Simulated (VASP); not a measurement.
# BaTe (Fm-3m) in VASP: further runs, part 2 of 2

VASP 6.6.1.

### 3 Relaxation of cell and atoms, r2SCAN

This run uses another cell than the first one, of 42.62 Å³/atom, 0.968 times its volume.

Contents of POSCAR:

```
BaTe
1.0
    0.0000000000      3.4930000000      3.4930000000
    3.4930000000      0.0000000000      3.4930000000
    3.4930000000      3.4930000000      0.0000000000
Ba Te
1 1
Direct
    0.0000000000      0.0000000000      0.0000000000
    0.5000000000      0.5000000000      0.5000000000
```

Contents of INCAR.step1:

```
ALGO     = Normal         # electronic algorithm
EDIFF    = 1E-4           # SCF threshold, eV
ENCUT    = 600            # plane-wave cutoff, eV
GGA      = PE             # functional
ISMEAR   = 0              # smearing method
LASPH    = T              # aspherical terms in the spheres
LCHARG   = F              # write CHGCAR
LREAL    = F              # projectors in reciprocal space
LWAVE    = T              # write WAVECAR
NELM     = 60             # most SCF steps
PREC     = Accurate       # precision mode
SIGMA    = 0.02           # smearing width, eV
```

Contents of INCAR.step2:

```
ALGO     = Normal         # electronic algorithm
EDIFF    = 1E-6           # SCF threshold, eV
EDIFFG   = -0.005         # ionic threshold
ENCUT    = 600            # plane-wave cutoff, eV
IBRION   = 2              # ionic algorithm
ISIF     = 3              # what is computed and relaxed
ISMEAR   = 0              # smearing method
ISTART   = 1            
LASPH    = T              # aspherical terms in the spheres
LCHARG   = F              # write CHGCAR
LMIXTAU  = T            
LREAL    = F              # projectors in reciprocal space
LWAVE    = F              # write WAVECAR
METAGGA  = R2SCAN         # meta-GGA
NELM     = 60             # most SCF steps
NSW      = 80             # ionic steps
PREC     = Accurate       # precision mode
SIGMA    = 0.02           # smearing width, eV
```

Contents of KPOINTS:

```
k-points
0
Gamma
  6 6 6
```

Potentials or basis: VASP PAW PBE potentials, release 64 (Ba_sv, Te).

The run is started by

```bash
$ cat potpaw_PBE.64/Ba_sv/POTCAR potpaw_PBE.64/Te/POTCAR > POTCAR
$ cp INCAR.step1 INCAR
$ mpirun -np 1 vasp_std > vasp.out
$ cp INCAR.step2 INCAR
$ mpirun -np 1 vasp_std > vasp.out
```

OUTCAR:

```text
EDIFF = 1E-6
   EDIFFG = -0.005
   ENCUT = 600
   IBRION = 2
   ISIF = 3
   ISMEAR = 0
   ISTART = 1
   LASPH = T
   LREAL = F
   METAGGA = R2SCAN
   NELM = 60
   NSW = 80
   PREC = Accurate

 ion  position               nearest neighbor table
   1  0.000  0.000  0.000-   2 3.49   2 3.49   2 3.49   2 3.49   2 3.49   2 3.49
   2  0.500  0.500  0.500-   1 3.49   1 3.49   1 3.49   1 3.49   1 3.49   1 3.49

  LATTYP: Found a face centered cubic cell.
 ALAT       =     6.9860000000

  Lattice vectors:

 A1 = (   0.0000000000,   3.4930000000,   3.4930000000)
 A2 = (   3.4930000000,   0.0000000000,   3.4930000000)
 A3 = (   3.4930000000,   3.4930000000,   0.0000000000)

Analysis of symmetry for initial positions (statically):
=====================================================================
 Subroutine PRICEL returns:
 Original cell was already a primitive cell.

 Routine SETGRP: Setting up the symmetry group for a
 face centered cubic supercell.

 Subroutine GETGRP returns: Found 48 space group operations
 (whereof 48 operations were pure point group operations)
 out of a pool of 48 trial point group operations.

The static configuration has the point symmetry O_h .

Analysis of symmetry for dynamics (positions and initial velocities):
=====================================================================
 Subroutine PRICEL returns:
[... 147 lines left out ...]
  ---------------------------------------------------
  free energy    TOTEN  =       -56.01340295 eV

  energy without entropy =      -56.01340295  energy(sigma->0) =      -56.01340295

------------------------ aborting loop because EDIFF is reached ----------------------------------------

  FORCE on cell =-STRESS in cart. coord.  units (eV):
  Direction    XX          YY          ZZ          XY          YZ          ZX
  --------------------------------------------------------------------------------------
  -------------------------------------------------------------------------------------
  Total        0.7646874      0.7646874      0.7646874      0.0000000      0.0000000     -0.0000000
  in kB       14.3737067     14.3737067     14.3737067      0.0000000      0.0000000     -0.0000000
  external PRESSURE =      14.3737067 kB  Pullay stress =       0.0000000 kB
[... 59 lines left out ...]
--------------------------------------- Ionic step        3  -------------------------------------------

 number of electron      16.0000000 magnetization

 Free energy of the ion-electron system (eV)
  ---------------------------------------------------
  ext. energy  EPLUGINS =         0.00000000
  ---------------------------------------------------
  free energy    TOTEN  =       -56.02952192 eV

  energy without entropy =      -56.02952192  energy(sigma->0) =      -56.02952192

 E-fermi :   2.0110     XC(G=0):  -8.4755

 val. band max:        1.8369816787   @ k =   0.0000   0.0000   0.0000
 cond. band min:       3.7868883640   @ k =   0.5000   0.5000   0.0000
 fundamental gap:      1.9499066853
 Fermi energy:         2.0110407545

 k-point     1 :       0.0000    0.0000    0.0000
  band No.  band energies     occupation
      1     -26.0736      2.00000
      2     -10.7930      2.00000
      3     -10.7930      2.00000
      4     -10.7930      2.00000
      5      -7.8962      2.00000
      6       1.8370      2.00000
      7       1.8370      2.00000
      8       1.8370      2.00000
      9       5.1989      0.00000
     10       5.1989      0.00000
     11       5.1989      0.00000
     12       5.2668      0.00000
[... 252 lines left out ...]
  FREE ENERGIE OF THE ION-ELECTRON SYSTEM (eV)
  ---------------------------------------------------
  free  energy   TOTEN  =       -56.0295219206 eV

  energy  without entropy=      -56.0295219206  energy(sigma->0) =      -56.02952192

 reached required accuracy - stopping structural energy minimisation
```

Run time: 2.9 min. Hardware: 1 thread of Intel Xeon Platinum 8488C (Sapphire Rapids), shared host; peak memory 0.27 GiB.

What came out:

```
Free energy                            : -56.0295 eV
Relaxed volume                         : 44.48 Å³/atom
Relaxed cell                           : a = 5.011 Å, b = 5.011 Å, c = 5.011 Å, α = 60.00°, β = 60.00°, γ = 60.00°
Space group after relaxing (to 0.05 Å) : Fm-3m (No. 225)
Energy gained by relaxing              : 8.1 meV/atom
Ionic steps                            : 3
Pressure after relaxing                : 0.0 GPa
Band gap on the k mesh                 : 1.95 eV, indirect (least direct gap 2.34 eV)
```

The path:
| step | energy change (eV) | largest force (eV/Å) | pressure (GPa) | volume (Å³) |
| --- | --- | --- | --- | --- |
| 1 | 0.0000 | 0.0000 | 1.44 | 85.24 |
| 2 | -0.0149 | 0.0000 | -0.35 | 90.04 |
| 3 | -0.0161 | 0.0000 | 0.01 | 88.97 |

Final structure:
```
CELL_PARAMETERS angstrom
0.00000 3.54327 3.54327
3.54327 0.00000 3.54327
3.54327 3.54327 0.00000
ATOMIC_POSITIONS crystal
Ba 0.00000 0.00000 0.00000
Te 0.50000 0.50000 0.50000
```

Levels at points of the mesh, in eV from the valence-band top:
```
           k point  band 6  band 7  band 8  band 9  band 10  band 11
(0.00, 0.00, 0.00)    0.00    0.00    0.00    3.36     3.36     3.36
(0.50, 0.00, 0.00)   -2.12   -1.05   -1.05    4.59     5.17     5.33
(0.50, 0.50, 0.00)   -1.14   -0.39   -0.39    1.95     4.89     5.19
```

Caveat: the PAW data sets were made with another functional, which shifts forces and pressure a little; spin-orbit coupling is left out, which moves the levels of the heavy elements. A k mesh can miss the band edges.
